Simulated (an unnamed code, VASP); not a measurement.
## AlRu in two plane-wave programs

Wanted: the spread between two codes on one cell, functional and k mesh. The cell is taken from a series of runs on this material, whose earlier steps may have relaxed, scaled, displaced or heated it; both programs get it as it stands.

Program: the unnamed code. Level of theory: plane waves, with VASP 6.6.1 beside it; PBEsol. Results are calculated unless marked as measured.

## (1) Set-up

The structure is tetragonal, space group P4/mmm (No. 123). Conventional cell: a = 3.016 Å, b = 3.016 Å, c = 2.857 Å, α = 90.00°, β = 90.00°, γ = 90.00°. Al has 8 Ru at 2.57 Å and 2 Al at 2.86 Å nearest. Ru has 8 Al at 2.57 Å and 2 Ru at 2.86 Å nearest. Farther neighbours are not listed.

Coordinates:

```xyz
2
Lattice="3.0163 0.0000 0.0000 0.0000 3.0163 0.0000 0.0000 0.0000 2.8570" Properties=species:S:1:pos:R:3 pbc="T T T"
Al    0.0000    0.0000    0.0000
Ru    1.5081    1.5081    1.4285
```

## (2) VASP: zone-centre phonons, PBEsol

Second derivatives magnify differences that forces hide, and they need a tight electronic threshold.

Lines of VASP's logs that name or quote its potential files are left out.

INCAR reads:

```
SYSTEM = AlRu
PREC = Accurate
ENCUT = 500
EDIFF = 1E-08
NELM = 120
ISMEAR = 1
SIGMA = 0.2
LREAL = .FALSE.
ALGO = Normal
GGA = PS
NBANDS = 14
LASPH = .TRUE.
LORBIT = 11
LWAVE = .FALSE.
LCHARG = .FALSE.
ISIF = 2
IBRION = 8
GGA_COMPAT = .FALSE.
KPAR = 2
```

POSCAR reads:

```
AlRu
1.0
    3.0162905241      0.0000000000      0.0000000000
    0.0000000000      3.0162905241      0.0000000000
    0.0000000000      0.0000000000      2.8569661902
Al Ru
1 1
Direct
    0.0000000000      0.0000000000      0.0000000000
    0.5000000000      0.5000000000      0.5000000000
```

KPOINTS reads:

```
Automatic mesh
0
Gamma
16 16 16
0 0 0
```

Potentials, in the order of the species: Al and Ru_pv (PBE family, release 64).

Run with:

```
> mpirun -np 2 vasp_std
```

Numbers of over 12 decimals in the logs are rounded to 6 here.

Output:

```text
[banner, memory and clock lines left out]
running    2 mpi-ranks, on    1 nodes
 distrk:  each k-point on    1 cores,    2 groups
 distr:  one band on    1 cores,    1 groups

 POSCAR found type information on POSCAR AlRu
 POSCAR found :  2 types and       2 ions
|                                                                             |
|               ----> ADVICE to this user running VASP <----                  |
|                                                                             |
|     You enforced a specific xc type in the INCAR file but a different       |
|     [... a line on the potential file left out ...]
|     I HOPE YOU KNOW WHAT YOU ARE DOING!                                     |
|                                                                             |

 LDA part: xc-table for (Slater+PW92), standard interpolation
 POSCAR, INCAR and KPOINTS ok, starting setup
 FFT: planning ... GRIDC
 FFT: planning ... GRID_SOFT
 FFT: planning ... GRID
 WAVECAR not read
 entering main loop
       N       E                     dE             d eps       ncg     rms          rms(c)
DAV:   1     0.112087235855E+03    0.11209E+03   -0.91944E+03 11714   0.110E+03
DAV:   2    -0.144038004925E+02   -0.12649E+03   -0.12090E+03 12690   0.316E+02
DAV:   3    -0.162662193674E+02   -0.18624E+01   -0.18527E+01 13892   0.406E+01
DAV:   4    -0.162817703365E+02   -0.15551E-01   -0.15548E-01 14382   0.373E+00
DAV:   5    -0.162820568017E+02   -0.28647E-03   -0.28645E-03 14550   0.434E-01    0.141E+01
DAV:   6    -0.155792287490E+02    0.70283E+00   -0.30141E+00 11724   0.200E+01    0.247E+00
DAV:   7    -0.155025273419E+02    0.76701E-01   -0.22881E-01 12252   0.569E+00    0.226E+00
DAV:   8    -0.154837207567E+02    0.18807E-01   -0.21577E-02 14532   0.117E+00    0.219E-01
DAV:   9    -0.154835124686E+02    0.20829E-03   -0.67949E-04 14038   0.167E-01    0.144E-01
DAV:  10    -0.154835016524E+02    0.10816E-04   -0.40265E-05 14226   0.712E-02    0.157E-02
DAV:  11    -0.154834994782E+02    0.21742E-05   -0.62193E-06 14322   0.286E-02    0.881E-03
DAV:  12    -0.154834992322E+02    0.24601E-06   -0.18159E-07 14574   0.444E-03    0.196E-03
DAV:  13    -0.154834991107E+02    0.12153E-06   -0.77206E-09 10870   0.854E-04    0.240E-04
DAV:  14    -0.154834991035E+02    0.71348E-08   -0.62641E-10 10110   0.236E-04
   1 F= -.15483499E+02 E0= -.15483145E+02  d E =-.106255E-02
 Linear response reoptimize wavefunctions to high precision
DAV:   1    -0.154834991014E+02    0.20866E-08   -0.13723E-10 10564   0.111E-04
DAV:   2    -0.154834991014E+02   -0.13642E-11   -0.28194E-11  9480   0.346E-05
 Linear response DOF=           4
 Linear response progress:
  Degree of freedom:   1/  4
       N       E                     dE             d eps       ncg     rms          rms(c)
RMM:   1    -0.697703668654E-02   -0.69770E-02    0.64152E-03 37765   0.118E+00
RMM:   2    -0.652105027730E-02    0.45599E-03   -0.47554E-04 30990   0.157E-01    0.650E-02
RMM:   3    -0.645443749946E-02    0.66613E-04   -0.20623E-04 30193   0.868E-02    0.303E-02
RMM:   4    -0.652884011965E-02   -0.74403E-04   -0.96996E-05 32223   0.566E-02    0.759E-03
RMM:   5    -0.653443230957E-02   -0.55922E-05   -0.30789E-06 30970   0.163E-02    0.204E-03
RMM:   6    -0.653844069360E-02   -0.40084E-05   -0.28665E-07 35018   0.448E-03    0.894E-04
RMM:   7    -0.653700528409E-02    0.14354E-05   -0.29353E-08 32825   0.126E-03    0.126E-04
RMM:   8    -0.653728733842E-02   -0.28205E-06   -0.66825E-10 34554   0.343E-04    0.886E-05
RMM:   9    -0.653738536544E-02   -0.98027E-07   -0.14632E-09 36831   0.101E-04    0.333E-05
RMM:  10    -0.653739318761E-02   -0.78222E-08   -0.93940E-11 35345   0.341E-05    0.312E-06
 first order change of Fermi-energy   0.14908E-03
 force on displaced ion       1 direction 1 :  -8.772   0.000   0.000
 Linear response progress:
  Degree of freedom:   2/  4
       N       E                     dE             d eps       ncg     rms          rms(c)
RMM:   1    -0.587564156822E-02   -0.58756E-02    0.23085E-03 21102   0.101E+00
RMM:   2    -0.553741234606E-02    0.33823E-03   -0.33282E-04 17004   0.133E-01    0.554E-02
RMM:   3    -0.551277480042E-02    0.24638E-04   -0.11073E-04 16729   0.664E-02    0.277E-02
RMM:   4    -0.557897785191E-02   -0.66203E-04   -0.63181E-05 17901   0.474E-02    0.649E-03
RMM:   5    -0.558542548347E-02   -0.64476E-05   -0.17379E-06 17278   0.125E-02    0.150E-03
RMM:   6    -0.558745293737E-02   -0.20275E-05   -0.11672E-07 19577   0.313E-03    0.652E-04
RMM:   7    -0.558670100292E-02    0.75193E-06   -0.11446E-08 18210   0.912E-04    0.910E-05
RMM:   8    -0.558690094392E-02   -0.19994E-06   -0.17402E-09 19893   0.252E-04    0.521E-05
RMM:   9    -0.558698786480E-02   -0.86921E-07    0.32868E-10 19615   0.711E-05    0.234E-05
RMM:  10    -0.558699162690E-02   -0.37621E-08   -0.54922E-10 20215   0.243E-05    0.195E-06
 first order change of Fermi-energy  -0.25456E-03
 force on displaced ion       1 direction 3 :  -0.000  -0.000  -8.115
 Linear response progress:
  Degree of freedom:   3/  4
       N       E                     dE             d eps       ncg     rms          rms(c)
RMM:   1    -0.545719930293E+00   -0.54572E+00    0.37696E+00 21392   0.643E+01
RMM:   2    -0.654262226027E+00   -0.10854E+00   -0.11783E-01 30335   0.305E+00    0.166E-01
RMM:   3    -0.654358724024E+00   -0.96498E-04   -0.21111E-03 35426   0.357E-01    0.937E-02
RMM:   4    -0.653776024350E+00    0.58270E-03   -0.23973E-04 35509   0.148E-01    0.223E-02
RMM:   5    -0.653686058716E+00    0.89966E-04   -0.20301E-05 38015   0.377E-02    0.106E-02
RMM:   6    -0.653612690540E+00    0.73368E-04   -0.20703E-06 38693   0.117E-02    0.109E-03
RMM:   7    -0.653611020551E+00    0.16700E-05   -0.45970E-07 39176   0.273E-03    0.364E-04
RMM:   8    -0.653612541886E+00   -0.15213E-05   -0.22300E-07 39614   0.113E-03    0.121E-04
RMM:   9    -0.653613404843E+00   -0.86296E-06   -0.17941E-07 42643   0.481E-04    0.683E-05
RMM:  10    -0.653614664409E+00   -0.12596E-05   -0.83184E-08 41212   0.282E-04    0.163E-05
RMM:  11    -0.653614597755E+00    0.66654E-07   -0.54035E-08 42170   0.176E-04    0.457E-06
RMM:  12    -0.653614531559E+00    0.66196E-07   -0.33337E-08 42165   0.125E-04    0.138E-06
RMM:  13    -0.653614512336E+00    0.19223E-07   -0.23701E-08 43537   0.962E-05    0.115E-06
RMM:  14    -0.653614527340E+00   -0.15004E-07   -0.17191E-08 41168   0.824E-05    0.509E-07
RMM:  15    -0.653614535049E+00   -0.77088E-08   -0.14777E-08 40526   0.737E-05    0.265E-07
 first order change of Fermi-energy   0.79960E-03
 force on displaced ion       2 direction 1 :  -8.775   0.000   0.000
 Linear response progress:
  Degree of freedom:   4/  4
       N       E                     dE             d eps       ncg     rms          rms(c)
RMM:   1    -0.536737488370E+00   -0.53674E+00    0.35784E+00 11990   0.638E+01
RMM:   2    -0.642861057397E+00   -0.10612E+00   -0.11423E-01 16904   0.298E+00    0.153E-01
RMM:   3    -0.642724164636E+00    0.13689E-03   -0.21226E-03 19634   0.355E-01    0.851E-02
RMM:   4    -0.641950174560E+00    0.77399E-03   -0.22518E-04 19794   0.143E-01    0.227E-02
RMM:   5    -0.641858862810E+00    0.91312E-04   -0.17977E-05 20700   0.355E-02    0.851E-03
RMM:   6    -0.641810912311E+00    0.47950E-04   -0.19584E-06 21701   0.108E-02    0.141E-03
RMM:   7    -0.641810267387E+00    0.64492E-06   -0.39969E-07 21376   0.271E-03    0.393E-04
RMM:   8    -0.641810373618E+00   -0.10623E-06   -0.21327E-07 21578   0.105E-03    0.196E-04
RMM:   9    -0.641811108308E+00   -0.73469E-06   -0.17108E-07 22722   0.522E-04    0.680E-05
RMM:  10    -0.641812326187E+00   -0.12179E-05   -0.90659E-08 22617   0.271E-04    0.150E-05
RMM:  11    -0.641812232437E+00    0.93750E-07   -0.66765E-08 23111   0.161E-04    0.503E-06
RMM:  12    -0.641812215326E+00    0.17111E-07   -0.38185E-08 23018   0.113E-04    0.128E-06
RMM:  13    -0.641812186724E+00    0.28602E-07   -0.27138E-08 24284   0.867E-05    0.635E-07
RMM:  14    -0.641812194466E+00   -0.77426E-08   -0.18041E-08 20950   0.738E-05    0.510E-07
 first order change of Fermi-energy   0.22279E-02
 force on displaced ion       2 direction 3 :   0.000   0.000  -8.121
 Linear response finished
```

Parts of OUTCAR (step 2):

```text
ion  position               nearest neighbor table
   1  0.000  0.000  0.000-   2 2.57   2 2.57   2 2.57   2 2.57   2 2.57   2 2.57   2 2.57   2 2.57

  LATTYP: Found a simple tetragonal cell.
 ALAT       =     3.0162905241
 C/A-ratio  =     0.9471787175

 Subroutine GETGRP returns: Found 16 space group operations
 (whereof 16 operations were pure point group operations)

The static configuration has the point symmetry D_4h.

 Found    405 irreducible k-points:

   k-points           NKPTS =    405   k-points in BZ     NKDIM =    405   number of bands    NBANDS=     14

   dimension x,y,z NGX =    24 NGY =   24 NGZ =   24
   dimension x,y,z NGXF=    48 NGYF=   48 NGZF=   48

   ENCUT  =  500.0 eV  36.75 Ry    6.06 a.u.   5.50  5.50  5.21*2*pi/ulx,y,z

   NELECT =      17.0000    total number of electrons

 k-points in reciprocal lattice and weights: Automatic mesh
   0.00000000  0.00000000  0.00000000       0.000
   0.06250000  0.00000000  0.00000000       0.001
   0.12500000  0.00000000  0.00000000       0.001
   0.18750000  0.00000000  0.00000000       0.001
   0.25000000  0.00000000  0.00000000       0.001
   0.31250000  0.00000000  0.00000000       0.001
   0.37500000  0.00000000  0.00000000       0.001
   0.43750000  0.00000000  0.00000000       0.001
   0.50000000  0.00000000  0.00000000       0.000
[...]
0.50000000  0.43750000  0.50000000       0.001
   0.50000000  0.50000000  0.50000000       0.000

 average (electrostatic) potential at core
       1 -67.8098       2 -67.6018

  Total        0.0193278      0.0193278      1.7348821      0.0000000      0.0000000      0.0000000
  in kB        1.1913565      1.1913565    106.9372732      0.0000000      0.0000000      0.0000000
  external PRESSURE =      36.4399954 kB  Pullay stress =       0.0000000 kB

  energy-cutoff  :      500.00
  volume of cell :       25.99
      direct lattice vectors                 reciprocal lattice vectors
     3.016290524  0.000000000  0.000000000     0.331533051  0.000000000  0.000000000
     0.000000000  3.016290524  0.000000000     0.000000000  0.331533051  0.000000000
     0.000000000  0.000000000  2.856966190     0.000000000  0.000000000  0.350021643

 POSITION                                       TOTAL-FORCE (eV/Angst)
 -----------------------------------------------------------------------------------
      0.00000      0.00000      0.00000         0.000000      0.000000      0.000000
      1.50815      1.50815      1.42848         0.000000      0.000000      0.000000
 -----------------------------------------------------------------------------------
    total drift:                                0.000000     -0.000000     -0.000000

 Eigenvectors and eigenvalues of the dynamical matrix
 ----------------------------------------------------

   1 f  =   10.033840 THz    63.044476 2PiTHz  334.692876 cm-1    41.496609 meV
             X         Y         Z           dx          dy          dz
      0.000000  0.000000  0.000000     0.888397   -0.000000    0.000000
      1.508145  1.508145  1.428483    -0.459076    0.000000    0.000000

   2 f  =   10.033840 THz    63.044476 2PiTHz  334.692876 cm-1    41.496609 meV
             X         Y         Z           dx          dy          dz
      0.000000  0.000000  0.000000    -0.000000   -0.888397    0.000000
      1.508145  1.508145  1.428483     0.000000    0.459076    0.000000

   3 f  =    9.651045 THz    60.639303 2PiTHz  321.924205 cm-1    39.913496 meV
             X         Y         Z           dx          dy          dz
      0.000000  0.000000  0.000000     0.000000    0.000000    0.888345
      1.508145  1.508145  1.428483     0.000000    0.000000   -0.459176

   4 f/i=    0.000559 THz     0.003509 2PiTHz    0.018630 cm-1     0.002310 meV
             X         Y         Z           dx          dy          dz
      0.000000  0.000000  0.000000     0.429775    0.161381    0.000000
      1.508145  1.508145  1.428483     0.831695    0.312303    0.000000

   5 f/i=    0.000559 THz     0.003509 2PiTHz    0.018630 cm-1     0.002310 meV
             X         Y         Z           dx          dy          dz
      0.000000  0.000000  0.000000     0.161381   -0.429775    0.000000
      1.508145  1.508145  1.428483     0.312303   -0.831695    0.000000

   6 f/i=    0.001632 THz     0.010252 2PiTHz    0.054424 cm-1     0.006748 meV
             X         Y         Z           dx          dy          dz
      0.000000  0.000000  0.000000     0.000000    0.000000   -0.459176
      1.508145  1.508145  1.428483     0.000000    0.000000   -0.888345

 ELASTIC MODULI CONTR FROM IONIC RELAXATION (kBar)
 Direction    XX          YY          ZZ          XY          YZ          ZX
 --------------------------------------------------------------------------------
 XX           0.0000      0.0000      0.0000      0.0000      0.0000      0.0000
 YY           0.0000      0.0000      0.0000      0.0000      0.0000      0.0000
 ZZ           0.0000      0.0000      0.0000      0.0000      0.0000      0.0000
 XY           0.0000      0.0000      0.0000      0.0000      0.0000      0.0000
 YZ           0.0000      0.0000      0.0000      0.0000      0.0000      0.0000
 ZX           0.0000      0.0000      0.0000      0.0000      0.0000      0.0000
 --------------------------------------------------------------------------------
```

This run has no spin polarisation. Its electron count is odd, so without a moment it is a metal by construction.

[end of part 1 of 2]

[Lines on the potential files, build, host, timing and source positions are cut from VASP's logs without a mark.]

[Logs are printed without paths, hosts, clocks, repeated set-up lines and the standing remarks that a program may print on its own settings, such as how far it seeks lower states.]

[Hosts, paths, dates, database ids (printed as entryN), source tags and the programs' standing remarks are cut or masked in the printed files.]

[VASP runs that did not converge can be left out without a line of their own.]
